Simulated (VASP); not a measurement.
# SrAuO2 in VASP: notebook

SrAuO2 is run at these levels: PBEsol; tasks: single point.

Everything below comes from runs of VASP 6.6.1. Logs are shortened: lines on timing, memory, paths and dates and some standing lists are left out, and cuts for length are marked.

## (1) The cell of the first run

Symmetry: C2/m, No. 12, monoclinic system. The conventional cell has a = 7.046 Å, b = 9.782 Å, c = 3.600 Å, α = 90.00°, β = 90.06°, γ = 90.00°. Within 3.8 Å of Sr (site symmetry -1) lie 8 O at 2.55 to 3.71 Å and 8 Au at 3.51 Å and 4 Sr at 3.52 to 3.60 Å. Au (site symmetry 2/m) has 2 O at 2.01 Å within 2.7 Å. Au (site symmetry 2/m) has 4 O at 2.02 to 2.03 Å within 2.7 Å. O (site symmetry 2) has 1 Au at 2.02 Å and 4 Sr at 2.55 Å within 2.7 Å. Within 2.7 Å of O (site symmetry m) lie 2 Au at 2.01 to 2.03 Å and 2 Sr at 2.58 Å.

## (2) Single point, PBEsol

INCAR reads:

```
SYSTEM = SrAuO2
PREC = Accurate
ENCUT = 600
EDIFF = 1E-6
ISMEAR = -1
SIGMA = 0.03
LREAL = .False.
LASPH = .True.
NELM = 120
ALGO = Normal
ISIF = 2
LWAVE = .False.
LCHARG = .True.
GGA = PS
LELF = .True.
LVHAR = .True.
NBANDS = 43
GGA_COMPAT = .False.
```

KPOINTS reads:

```
Automatic mesh
0
Gamma
  4 4 6
  0 0 0
```

POSCAR reads:

```
SrAuO2
1.0
    3.5228014962     -4.8909358686      0.0027803137
    3.5228014962      4.8909358686      0.0027803137
    0.0008930231      0.0000000000      3.5995743337
Sr Au O
2 2 4
Direct
    0.5000000000      0.0000000000      0.0000000000
    0.0000000000      0.5000000000      0.0000000000
    0.0000000000      0.0000000000      0.5000000000
    0.5000000000      0.5000000000      0.5000000000
    0.7067518964      0.2932481036      0.5000000000
    0.2932481036      0.7067518964      0.5000000000
    0.7513691749      0.7513691749      0.7746606740
    0.2486308251      0.2486308251      0.2253393260
```

Potentials or basis: VASP PAW PBE potentials, release 64 (Sr_sv, Au, O).

Launch:

```sh
$ cat potpaw_PBE.64/Sr_sv/POTCAR potpaw_PBE.64/Au/POTCAR potpaw_PBE.64/O/POTCAR > POTCAR
$ mpirun -np 1 vasp_std > vasp.out
```

OUTCAR:

```text
SYSTEM = SrAuO2
   PREC = Accurate
   ENCUT = 600
   EDIFF = 1E-6
   ISMEAR = -1
   LREAL = .False.
   LASPH = .True.
   NELM = 120
   ISIF = 2
   GGA = PS

 ion  position               nearest neighbor table
   1  0.500  0.000  0.000-   6 2.55   5 2.55   5 2.55   6 2.55   7 2.58   8 2.58   3 3.51   4 3.51
                             4 3.51   3 3.51   3 3.51   4 3.51   4 3.51   3 3.51   2 3.52   2 3.52
   2  0.000  0.500  0.000-   5 2.55   6 2.55   5 2.55   6 2.55   7 2.58   8 2.58   3 3.51   4 3.51
                             3 3.51   4 3.51   3 3.51   3 3.51   4 3.51   4 3.51   1 3.52   1 3.52
   3  0.000  0.000  0.500-   7 2.01   8 2.01   1 3.51   2 3.51   2 3.51   1 3.51   1 3.51   2 3.51
                             2 3.51   1 3.51   4 3.52   4 3.52
   4  0.500  0.500  0.500-   5 2.02   6 2.02   7 2.03   8 2.03   1 3.51   2 3.51   1 3.51   2 3.51
                             1 3.51   1 3.51   2 3.51   2 3.51   3 3.52   3 3.52
   5  0.707  0.293  0.500-   4 2.02   1 2.55   2 2.55   1 2.55   2 2.55
   6  0.293  0.707  0.500-   4 2.02   2 2.55   1 2.55   1 2.55   2 2.55
   7  0.751  0.751  0.775-   3 2.01   4 2.03   1 2.58   2 2.58
   8  0.249  0.249  0.225-   3 2.01   4 2.03   1 2.58   2 2.58

  LATTYP: Found a base centered monoclinic cell.
 ALAT       =     7.0456051867
 B/A-ratio  =     1.3883650131
 C/A-ratio  =     0.5108964169
 COS(beta)  =    -0.0010373247

  Lattice vectors:

 A1 = (  -3.5228014962,   4.8909358686,  -0.0027803137)
 A2 = (  -3.5228014962,  -4.8909358686,  -0.0027803137)
 A3 = (   0.0008930231,   0.0000000000,   3.5995743337)

Analysis of symmetry for initial positions (statically):
=====================================================================
 Subroutine PRICEL returns:
 Original cell was already a primitive cell.

 Routine SETGRP: Setting up the symmetry group for a
 base centered monoclinic supercell.

 Subroutine GETGRP returns: Found  4 space group operations
 (whereof  4 operations were pure point group operations)
 out of a pool of  4 trial point group operations.

The static configuration has the point symmetry C_2h.

Analysis of symmetry for dynamics (positions and initial velocities):
=====================================================================
 Subroutine PRICEL returns:
 Original cell was already a primitive cell.

 Routine SETGRP: Setting up the symmetry group for a
 base centered monoclinic supercell.

 Subroutine GETGRP returns: Found  4 space group operations
 (whereof  4 operations were pure point group operations)
 out of a pool of  4 trial point group operations.

The dynamic configuration has the point symmetry C_2h.
[... 117 lines left out ...]
   ISIF   =      2    stress and relaxation
   ISYM   =      2    0-nonsym 1-usesym 2-fastsym
   POTIM  = 0.5000    time-step for ionic-motion
   TEBEG  =    0.0;   TEEND  =   0.0 temperature during run
   PSTRESS=    0.0 pullay stress
   NELECT =      66.0000    total number of electrons
   NUPDOWN=      -1.0000    fix difference up-down
   EMIN   =  10.00;   EMAX   =-10.00  energy-range for DOS
   EFERMI =   0.00;   METHOD = LEGACY
   ISMEAR =    -1;   SIGMA  =   0.03  broadening in eV -4-tet -1-fermi 0-gaus
   EFERMI_NEDOS =   21; number of points for ismear=-14 and -15
   IALGO  =     38    algorithm
   IMIX   =      4    mixing-type and parameters
     AMIX     =   0.40;   BMIX     =  1.00
     AMIX_MAG =   1.60;   BMIX_MAG =  1.00
  volume/ion in A,a.u.               =      15.50       104.63
  Fermi-wavevector in a.u.,A,eV,Ry     =   1.326587  2.506886 23.943983  1.759833
  Thomas-Fermi vector in A             =   2.455963
   LORBIT       =      0    0 simple, 1 ext, 2 COOP (PROOUT), +10 PAW based schemes
   GGA     = PS    functional components
   LHFCALC =     F    Hartree Fock is set to
   AEXX    =    0.0000 exact exchange contribution
   IVDW    =     0    specifies the selected vdW correction
   LEPSILON=     F    determine dielectric tensor
   LRPA    =     F    only Hartree local field effects (RPA)
 non-spin polarized calculation
  energy-cutoff  :      600.00
  volume of cell :      124.04
 maximum number of plane-waves:      4160
   NGX = 25   NGY = 25   NGZ = 15

 number of electron      66.0000013 magnetization

 Free energy of the ion-electron system (eV)
  ---------------------------------------------------
  ext. energy  EPLUGINS =         0.00000000
  ---------------------------------------------------
  free energy    TOTEN  =       -44.90786416 eV

  energy without entropy =      -44.90786416  energy(sigma->0) =      -44.90786416

 E-fermi :   4.4160     XC(G=0): -10.9079

 val. band max:        3.7471033196   @ k =   0.5000   0.5000  -0.0000
 cond. band min:       5.1420698713   @ k =   0.5000  -0.0000   0.5000
 fundamental gap:      1.3949665517
 Fermi energy:         4.4160467491

 k-point     1 :       0.0000    0.0000    0.0000
  band No.  band energies     occupation
      1     -29.3512      2.00000
      2     -29.2801      2.00000
      3     -14.3874      2.00000
      4     -13.9845      2.00000
      5     -13.8473      2.00000
      6     -13.2586      2.00000
[... 1093 lines left out ...]
     42      11.4291      0.00000
     43      12.0009      0.00000

 [... further k-points ...]

------------------------ aborting loop because EDIFF is reached ----------------------------------------

  FORCE on cell =-STRESS in cart. coord.  units (eV):
  Direction    XX          YY          ZZ          XY          YZ          ZX
  --------------------------------------------------------------------------------------
  -------------------------------------------------------------------------------------
  Total        0.4053029      0.3085825      0.2589631      0.0000000      0.0000000      0.0075117
  in kB        5.2351493      3.9858477      3.3449320      0.0000000      0.0000000      0.0970257
  external PRESSURE =       4.1886430 kB  Pullay stress =       0.0000000 kB

 VOLUME and BASIS-vectors are now :
 -----------------------------------------------------------------------------
  energy-cutoff  :      600.00
  volume of cell :      124.04
      direct lattice vectors                 reciprocal lattice vectors
     3.522801496 -4.890935869  0.002780314     0.141932521 -0.102229924 -0.000035212
     3.522801496  4.890935869  0.002780314     0.141932521  0.102229924 -0.000035212
     0.000893023  0.000000000  3.599574334    -0.000219258  0.000000000  0.277810681

 POSITION                                       TOTAL-FORCE (eV/Angst)
 -----------------------------------------------------------------------------------
      1.76140     -2.44547      0.00139         0.000000     -0.000000     -0.000000
      1.76140      2.44547      0.00139         0.000000     -0.000000      0.000000
      0.00045      0.00000      1.79979         0.000000      0.000000      0.000000
      3.52325      0.00000      1.80257         0.000000      0.000000      0.000000
      3.52325     -2.02242      1.80257         0.000000     -0.035996     -0.000000
      3.52325      2.02242      1.80257         0.000000      0.035996      0.000000
      5.29454      0.00000      2.79263         0.009170      0.000000      0.019972
      1.75196      0.00000      0.81251        -0.009170      0.000000     -0.019972
 -----------------------------------------------------------------------------------
    total drift:                                0.000000     -0.000000     -0.000000

  FREE ENERGIE OF THE ION-ELECTRON SYSTEM (eV)
  ---------------------------------------------------
  free  energy   TOTEN  =       -44.9078641637 eV

  energy  without entropy=      -44.9078641636  energy(sigma->0) =      -44.90786416
```

stdout:

```text
POSCAR found type information on POSCAR SrAuO
 POSCAR found :  3 types and       8 ions
 scaLAPACK will be used
 -----------------------------------------------------------------------------
|                                                                             |
|                                                                             |
|     You enforced a specific xc type in the INCAR file but a different       |
|     I HOPE YOU KNOW WHAT YOU ARE DOING!                                     |
|                                                                             |
 -----------------------------------------------------------------------------

 LDA part: xc-table for (Slater+PW92), standard interpolation
 POSCAR, INCAR and KPOINTS ok, starting setup
 FFT: planning ... GRIDC
 FFT: planning ... GRID_SOFT
 FFT: planning ... GRID
 WAVECAR not read
 entering main loop
```

It took 3.9 min on 1 thread of Intel Xeon 8259CL, shared host; peak memory 0.37 GiB.

Results:

```
Free energy            : -44.9079 eV
Pressure               : 0.4 GPa
Largest force          : 0.036 eV/Å
Band gap on the k mesh : 1.40 eV (least direct gap 1.77 eV)
```

Forces in eV/Å, atoms in the order of the input:
```
Sr   0.000  0.000  0.000
Sr   0.000  0.000  0.000
Au   0.000  0.000  0.000
Au   0.000  0.000  0.000
O    0.000 -0.036  0.000
O    0.000  0.036  0.000
O    0.009  0.000  0.020
O   -0.009  0.000 -0.020
```

Caveat: the PAW data sets were made with another functional, which shifts forces and pressure a little; spin-orbit coupling is left out, which moves the levels of the heavy elements. A k mesh can miss the band edges.

## (3) Single point, PBEsol

INCAR reads:

```
ALGO     = Normal         # electronic algorithm
EDIFF    = 1E-6           # SCF threshold, eV
ENCUT    = 600            # plane-wave cutoff, eV
GGA      = PS             # functional
GGA_COMPAT= False        
ISIF     = 2              # what is computed and relaxed
ISMEAR   = -1             # smearing method
LASPH    = True           # aspherical terms in the spheres
LCHARG   = False          # write CHGCAR
LREAL    = False          # projectors in reciprocal space
LWAVE    = False          # write WAVECAR
NBANDS   = 43             # bands
NELM     = 120            # most SCF steps
PREC     = Accurate       # precision mode
SIGMA    = 0.05           # smearing width, eV
```

KPOINTS reads:

```
k-points
0
Gamma
  4 4 6
```

POSCAR reads:

```
SrAuO2
1.0
    3.5220041052     -4.8904652084      0.0029958384
    3.5235238597      4.8915457201      0.0031131362
    0.0011764663      0.0000432259      3.5993082684
Sr Au O
2 2 4
Direct
    0.5010231986     -0.0050738084      0.0154170641
    0.0010217938      0.4949275002      0.0154145399
    0.0010145207     -0.0050788191      0.5154148332
    0.5010175542      0.4949210462      0.5154140215
    0.7077684413      0.2881681267      0.5154453514
    0.2942747639      0.7016812739      0.5153872479
    0.7523771008      0.7462506810      0.7901066424
    0.2496550741      0.2435905928      0.2407282375
```

Potentials or basis: VASP PAW PBE potentials, release 64 (Sr_sv, Au, O).

Launch:

```sh
$ cat potpaw_PBE.64/Sr_sv/POTCAR potpaw_PBE.64/Au/POTCAR potpaw_PBE.64/O/POTCAR > POTCAR
$ mpirun -np 1 vasp_std > vasp.out
```

Wall time 5.7 min (1 thread of Intel Xeon 8259CL, shared host); peak memory 0.46 GiB.

It converged, with:

```
Free energy            : -44.9078 eV
Pressure               : 0.4 GPa
Largest force          : 0.035 eV/Å
Band gap on the k mesh : 1.39 eV (least direct gap 1.77 eV)
```

Forces on the atoms (eV/Å):
```
Sr   0.000  0.000  0.000
Sr   0.000  0.000  0.000
Au   0.000  0.000  0.000
Au   0.000  0.000  0.000
O    0.000 -0.035  0.000
O    0.000  0.035  0.000
O    0.010  0.000  0.020
O   -0.010  0.000 -0.020
```

Stress tensor (GPa, compression positive):
```
 0.53 -0.01  0.00
-0.01  0.40  0.00
 0.00  0.00  0.34
```

Levels at points of the mesh, in eV from the valence-band top:
```
           k point  band 29  band 30  band 31  band 32  band 33  band 34  band 35  band 36  band 37  band 38
(0.00, 0.00, 0.00)    -1.57    -1.35    -1.32    -1.13    -0.44     1.83     3.07     3.82     5.17     5.54
(0.50, 0.00, 0.00)    -1.33    -1.07    -0.87    -0.87    -0.55     1.83     3.61     3.75     4.93     5.06
(0.00, 0.50, 0.00)    -1.33    -1.07    -0.87    -0.87    -0.55     1.83     3.61     3.75     4.93     5.06
(0.50, 0.50, 0.00)    -1.96    -1.69    -0.65    -0.45     0.00     1.78     3.40     3.96     4.02     4.47
(0.00, 0.00, 0.50)    -1.63    -1.02    -0.79    -0.54    -0.01     2.71     3.10     4.51     4.86     4.88
(0.50, 0.00, 0.50)    -1.16    -1.04    -0.82    -0.70    -0.48     1.40     3.68     3.74     5.46     5.48
(0.00, 0.50, 0.50)    -1.16    -1.04    -0.82    -0.70    -0.48     1.39     3.68     3.74     5.46     5.48
(0.50, 0.50, 0.50)    -1.63    -1.48    -1.14    -0.78    -0.47     2.02     4.51     5.15     5.16     5.62
```

Caveat: the PAW data sets were made with another functional, which shifts forces and pressure a little; spin-orbit coupling is left out, which moves the levels of the heavy elements.
